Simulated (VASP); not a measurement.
# TiAu (Pm-3m) in VASP: single point with r2SCAN

Aim: the single point of TiAu with r2SCAN.

Program: VASP 6.6.1. These are calculated values, not measurements. Logs are shortened: lines on timing, memory, paths and dates and some standing lists are left out, and cuts for length are marked.

## (1) The cell of the first run

Symmetry: Pm-3m, No. 221, cubic system. The conventional cell has a = 3.308 Å, b = 3.308 Å, c = 3.308 Å, α = 90.00°, β = 90.00°, γ = 90.00°. Within 3.8 Å of Ti (site symmetry m-3m) lie 8 Au at 2.86 Å and 6 Ti at 3.31 Å. Au (site symmetry m-3m) has 8 Ti at 2.86 Å and 6 Au at 3.31 Å within 3.8 Å.

## (2) Single point, r2SCAN

POSCAR reads:

```
TiAu
1.0
    3.3075771400      0.0000000000      0.0000000000
    0.0000000000      3.3075771400      0.0000000000
    0.0000000000      0.0000000000      3.3075771400
Ti Au
1 1
Direct
    0.5000000000      0.5000000000      0.5000000000
    0.0000000000      0.0000000000      0.0000000000
```

INCAR.step1 reads:

```
SYSTEM = TiAu
PREC     = Accurate       ! precision mode
ENCUT    = 590            ! plane-wave cutoff, eV
ISMEAR   = -1             ! smearing method
SIGMA    = 0.1            ! smearing width, eV
LREAL    = .FALSE.        ! projectors in reciprocal space
LASPH    = .TRUE.         ! aspherical terms in the spheres
NELM     = 120            ! most SCF steps
NBANDS   = 22             ! bands
GGA      = PE             ! functional
ALGO     = Normal         ! electronic algorithm
EDIFF    = 1E-5           ! SCF threshold, eV
LWAVE    = .TRUE.         ! write WAVECAR
LCHARG   = .FALSE.        ! write CHGCAR
GGA_COMPAT= .FALSE.
```

INCAR.step2 reads:

```
SYSTEM = TiAu
PREC     = Accurate       ! precision mode
ENCUT    = 590            ! plane-wave cutoff, eV
EDIFF    = 1E-6           ! SCF threshold, eV
ISMEAR   = -1             ! smearing method
SIGMA    = 0.1            ! smearing width, eV
LREAL    = .FALSE.        ! projectors in reciprocal space
LASPH    = .TRUE.         ! aspherical terms in the spheres
NELM     = 120            ! most SCF steps
ALGO     = Normal         ! electronic algorithm
ISIF     = 2              ! what is computed and relaxed
LWAVE    = .FALSE.        ! write WAVECAR
LCHARG   = .TRUE.         ! write CHGCAR
METAGGA  = R2SCAN         ! meta-GGA
LMIXTAU  = .TRUE.       
LELF     = .TRUE.         ! ELF
LVHAR    = .TRUE.       
NBANDS   = 22             ! bands
ISTART   = 1            
GGA_COMPAT= .FALSE.
```

KPOINTS reads:

```
regular mesh
0
G
  10 10 10
  0 0 0
```

Potentials or basis: VASP PAW PBE potentials, release 64 (Ti_sv, Au_sv_GW).

Started as:

```bash
cat potpaw_PBE.64/Ti_sv/POTCAR potpaw_PBE.64/Au_sv_GW/POTCAR > POTCAR
cp INCAR.step1 INCAR
mpirun -np 1 vasp_std > vasp.out
cp INCAR.step2 INCAR
mpirun -np 1 vasp_std > vasp.out
```

OUTCAR:

```text
SYSTEM = TiAu
   PREC = Accurate
   ENCUT = 590
   EDIFF = 1E-6
   ISMEAR = -1
   LREAL = .FALSE.
   LASPH = .TRUE.
   NELM = 120
   ISIF = 2
   METAGGA = R2SCAN
   ISTART = 1

 ion  position               nearest neighbor table
   1  0.500  0.500  0.500-   2 2.86   2 2.86   2 2.86   2 2.86   2 2.86   2 2.86   2 2.86   2 2.86

   2  0.000  0.000  0.000-   1 2.86   1 2.86   1 2.86   1 2.86   1 2.86   1 2.86   1 2.86   1 2.86

  LATTYP: Found a simple cubic cell.
 ALAT       =     3.3075771400

  Lattice vectors:

 A1 = (   3.3075771400,   0.0000000000,   0.0000000000)
 A2 = (   0.0000000000,   3.3075771400,   0.0000000000)
 A3 = (   0.0000000000,   0.0000000000,   3.3075771400)

Analysis of symmetry for initial positions (statically):
=====================================================================
 Subroutine PRICEL returns:
 Original cell was already a primitive cell.

 Routine SETGRP: Setting up the symmetry group for a
 simple cubic supercell.

 Subroutine GETGRP returns: Found 48 space group operations
 (whereof 48 operations were pure point group operations)
 out of a pool of 48 trial point group operations.

The static configuration has the point symmetry O_h .

Analysis of symmetry for dynamics (positions and initial velocities):
=====================================================================
 Subroutine PRICEL returns:
 Original cell was already a primitive cell.

 Routine SETGRP: Setting up the symmetry group for a
 simple cubic supercell.

 Subroutine GETGRP returns: Found 48 space group operations
 (whereof 48 operations were pure point group operations)
 out of a pool of 48 trial point group operations.

The dynamic configuration has the point symmetry O_h .

 Subroutine INISYM returns: Found 48 space group operations
 (whereof 48 operations are pure point group operations),
 and found     1 'primitive' translations

----------------------------------------------------------------------------------------

                                     Primitive cell

  volume of cell :      36.1851

  direct lattice vectors                    reciprocal lattice vectors
     3.307577140  0.000000000  0.000000000     0.302336108  0.000000000  0.000000000
     0.000000000  3.307577140  0.000000000     0.000000000  0.302336108  0.000000000
     0.000000000  0.000000000  3.307577140     0.000000000  0.000000000  0.302336108

  length of vectors
     3.307577140  3.307577140  3.307577140     0.302336108  0.302336108  0.302336108

  position of ions in fractional coordinates (direct lattice)
     0.500000000  0.500000000  0.500000000
     0.000000000  0.000000000  0.000000000

  ion indices of the primitive-cell ions
   primitive index   ion index
                 1           1
                 2           2

----------------------------------------------------------------------------------------

 KPOINTS: regular mesh

Automatic generation of k-mesh.
 Grid dimensions read from file:
 generate k-points for:   10   10   10

 Generating k-lattice:

  Cartesian coordinates                     Fractional coordinates (reciprocal lattice)
     0.030233611  0.000000000  0.000000000     0.100000000  0.000000000  0.000000000
     0.000000000  0.030233611  0.000000000     0.000000000  0.100000000  0.000000000
     0.000000000  0.000000000  0.030233611     0.000000000  0.000000000  0.100000000

  Length of vectors
     0.030233611  0.030233611  0.030233611

  Shift w.r.t. Gamma in fractional coordinates (k-lattice)
     0.000000000  0.000000000  0.000000000

 Subroutine IBZKPT returns following result:
 ===========================================

 Found     56 irreducible k-points:

 Following reciprocal coordinates:
            Coordinates               Weight
  0.000000  0.000000  0.000000      1.000000
  0.100000  0.000000  0.000000      6.000000
  0.200000  0.000000  0.000000      6.000000
  0.300000  0.000000  0.000000      6.000000
  0.400000  0.000000  0.000000      6.000000
  0.500000  0.000000  0.000000      3.000000
[... 16 lines left out ...]
  0.200000  0.100000  0.100000     24.000000
  0.300000  0.100000  0.100000     24.000000
 [... further k-points ...]
   k-points           NKPTS =     56   k-points in BZ     NKDIM =     56   number of bands    NBANDS=     22
   number of dos      NEDOS =    301   number of ions     NIONS =      2
   total plane-waves  NPLWV =  21952
   dimension x,y,z NGX =    28 NGY =   28 NGZ =   28
   dimension x,y,z NGXF=    56 NGYF=   56 NGZF=   56
   ions per type =               1   1
   NGX,Y,Z   is equivalent  to a cutoff of  14.07, 14.07, 14.07 a.u.
   NGXF,Y,Z  is equivalent  to a cutoff of  28.15, 28.15, 28.15 a.u.
 SYSTEM =  TiAu
   PREC   = accura    normal or accurate (medium, high low for compatibility)
   ISTART =      1    job   : 0-new  1-cont  2-samecut
   ICHARG =      0    charge: 1-file 2-atom 10-const
   ISPIN  =      1    spin polarized calculation?
   LNONCOLLINEAR =      F non collinear calculations
   LSORBIT =      F    spin-orbit coupling
   LASPH  =      T    aspherical Exc in radial PAW
   ENCUT  =  590.0 eV  43.36 Ry    6.59 a.u.   6.55  6.55  6.55*2*pi/ulx,y,z
   NELM   =    120;   NELMIN=  2; NELMDL=  0     # of ELM steps
   EDIFF  = 0.1E-05   stopping-criterion for ELM
   LREAL  =      F    real-space projection
   EDIFFG = 0.1E-04   stopping-criterion for IOM
   NSW    =      0    number of steps for IOM
   IBRION =     -1    ionic relax: 0-MD 1-quasi-New 2-CG
   NFREE  =      0    steps in history (QN), initial steepest desc. (CG)
   ISIF   =      2    stress and relaxation
   ISYM   =      2    0-nonsym 1-usesym 2-fastsym
   POTIM  = 0.5000    time-step for ionic-motion
   TEBEG  =    0.0;   TEEND  =   0.0 temperature during run
   PSTRESS=    0.0 pullay stress
   NELECT =      31.0000    total number of electrons
   NUPDOWN=      -1.0000    fix difference up-down
   EMIN   =  10.00;   EMAX   =-10.00  energy-range for DOS
   EFERMI =   0.00;   METHOD = LEGACY
   ISMEAR =    -1;   SIGMA  =   0.10  broadening in eV -4-tet -1-fermi 0-gaus
   EFERMI_NEDOS =   21; number of points for ismear=-14 and -15
   IALGO  =     38    algorithm
   IMIX   =      4    mixing-type and parameters
     AMIX     =   0.40;   BMIX     =  1.00
     AMIX_MAG =   1.60;   BMIX_MAG =  1.00
  volume/ion in A,a.u.               =      18.09       122.09
  Fermi-wavevector in a.u.,A,eV,Ry     =   1.554839  2.938220 32.892413  2.417524
  Thomas-Fermi vector in A             =   2.658867
   LORBIT       =      0    0 simple, 1 ext, 2 COOP (PROOUT), +10 PAW based schemes
   METAGGA = R2SCAN    functional components
   LHFCALC =     F    Hartree Fock is set to
   AEXX    =    0.0000 exact exchange contribution
   IVDW    =     0    specifies the selected vdW correction
   LEPSILON=     F    determine dielectric tensor
   LRPA    =     F    only Hartree local field effects (RPA)
 non-spin polarized calculation
  energy-cutoff  :      590.00
  volume of cell :       36.19
 maximum number of plane-waves:      1208
 NGX is ok and might be reduce to    28
   NGX = 13   NGY = 13   NGZ = 13

 number of electron      30.9999990 magnetization

 Free energy of the ion-electron system (eV)
  ---------------------------------------------------
  ext. energy  EPLUGINS =         0.00000000
  ---------------------------------------------------
  free energy    TOTEN  =       -63.48159734 eV

  energy without entropy =      -63.37143498  energy(sigma->0) =      -63.42651616

 E-fermi :   8.3401     XC(G=0): -13.1213

 val. band max:        8.3371277402   @ k =   0.5000   0.2000   0.1000
 cond. band min:       8.3464114667   @ k =   0.5000   0.4000   0.0000
 fundamental gap:      0.0092837265
 Fermi energy:         8.3400848616

 k-point     1 :       0.0000    0.0000    0.0000
  band No.  band energies     occupation
      1    -100.3283      2.00000
      2     -51.7086      2.00000
      3     -50.9714      2.00000
      4     -50.9714      2.00000
      5     -50.9714      2.00000
      6     -26.8370      2.00000
[... 14 lines left out ...]
     21      15.1125      0.00000
     22      15.1125      0.00000

 k-point     2 :       0.1000    0.0000    0.0000
  band No.  band energies     occupation
      1    -100.3282      2.00000
      2     -51.7088      2.00000
      3     -50.9725      2.00000
      4     -50.9712      2.00000
      5     -50.9712      2.00000
      6     -26.8475      2.00000
[... 14 lines left out ...]
     21      15.5688      0.00000
     22      15.5688      0.00000

 k-point     3 :       0.2000    0.0000    0.0000
  band No.  band energies     occupation
      1    -100.3281      2.00000
      2     -51.7095      2.00000
      3     -50.9753      2.00000
      4     -50.9708      2.00000
      5     -50.9708      2.00000
      6     -26.8749      2.00000
[... 14 lines left out ...]
     21      16.7283      0.00000
     22      16.7283      0.00000

 k-point     4 :       0.3000    0.0000    0.0000
  band No.  band energies     occupation
      1    -100.3280      2.00000
      2     -51.7104      2.00000
      3     -50.9787      2.00000
      4     -50.9702      2.00000
      5     -50.9702      2.00000
      6     -26.9086      2.00000
[... 14 lines left out ...]
     21      18.2833      0.00000
     22      18.2833      0.00000

 k-point     5 :       0.4000    0.0000    0.0000
  band No.  band energies     occupation
      1    -100.3278      2.00000
      2     -51.7112      2.00000
      3     -50.9814      2.00000
      4     -50.9697      2.00000
      5     -50.9697      2.00000
      6     -26.9357      2.00000
[... 417 lines left out ...]
 k-point    22 :       0.1000    0.1000    0.1000
  band No.  band energies     occupation
      1    -100.3282      2.00000
      2     -51.7088      2.00000
      3     -50.9733      2.00000
      4     -50.9733      2.00000
      5     -50.9705      2.00000
      6     -26.8479      2.00000
[... 14 lines left out ...]
     21      15.0201      0.00000
     22      15.0201      0.00000

 k-point    23 :       0.2000    0.1000    0.1000
  band No.  band energies     occupation
      1    -100.3280      2.00000
      2     -51.7085      2.00000
      3     -50.9766      2.00000
      4     -50.9728      2.00000
      5     -50.9706      2.00000
      6     -26.8730      2.00000
[... 14 lines left out ...]
     21      15.7558      0.00000
     22      16.0899      0.00000

 k-point    24 :       0.3000    0.1000    0.1000
  band No.  band energies     occupation
      1    -100.3279      2.00000
      2     -51.7082      2.00000
      3     -50.9803      2.00000
      4     -50.9722      2.00000
      5     -50.9710      2.00000
      6     -26.9059      2.00000
[... 14 lines left out ...]
     21      16.8215      0.00000
     22      17.4692      0.00000

 [... further k-points ...]
[... 5 lines left out ...]
  --------------------------------------------------------------------------------------
  -------------------------------------------------------------------------------------
  Total       -1.7233740     -1.7233740     -1.7233740      0.0000000      0.0000000      0.0000000
  in kB      -76.3062600    -76.3062600    -76.3062600      0.0000000      0.0000000      0.0000000
  external PRESSURE =     -76.3062600 kB  Pullay stress =       0.0000000 kB

 VOLUME and BASIS-vectors are now :
 -----------------------------------------------------------------------------
  energy-cutoff  :      590.00
  volume of cell :       36.19
      direct lattice vectors                 reciprocal lattice vectors
     3.307577140  0.000000000  0.000000000     0.302336108  0.000000000  0.000000000
     0.000000000  3.307577140  0.000000000     0.000000000  0.302336108  0.000000000
     0.000000000  0.000000000  3.307577140     0.000000000  0.000000000  0.302336108

 POSITION                                       TOTAL-FORCE (eV/Angst)
 -----------------------------------------------------------------------------------
      1.65379      1.65379      1.65379         0.000000      0.000000      0.000000
      0.00000      0.00000      0.00000         0.000000      0.000000      0.000000
 -----------------------------------------------------------------------------------
    total drift:                                0.000000      0.000000      0.000000

  FREE ENERGIE OF THE ION-ELECTRON SYSTEM (eV)
  ---------------------------------------------------
  free  energy   TOTEN  =       -63.4815973379 eV

  energy  without entropy=      -63.3714349825  energy(sigma->0) =      -63.42651616
```

Wall time 2.9 min (1 thread of AMD EPYC 7R43 (Zen 3), shared host); peak memory 0.18 GiB.

What came out:

```
Free energy            : -63.4816 eV
Pressure               : -7.6 GPa
Band gap on the k mesh : zero (an odd number of electrons rules out a gap without spin polarisation)
```

Levels at points of the mesh, in eV from the Fermi level:
```
           k point  band 12  band 13  band 14  band 15  band 16  band 17  band 18  band 19  band 20  band 21
(0.00, 0.00, 0.00)    -4.48    -4.48    -4.48     0.28     0.28     1.90     1.90     1.90     6.77     6.77
(0.50, 0.00, 0.00)    -4.88    -4.22    -3.87    -2.62    -0.67     0.31     0.31     1.44     2.54    12.79
(0.50, 0.50, 0.00)    -5.25    -3.54    -2.18    -0.40    -0.40     0.69     1.85     1.85     2.10     4.76
(0.50, 0.50, 0.50)    -3.50    -3.50    -1.82    -1.82    -1.82     2.15     2.15     2.20     7.38     7.38
```

Caveat: the cell stands under tension; the PAW data sets were made with another functional, which shifts forces and pressure a little; spin-orbit coupling is left out, which moves the levels of the heavy elements.
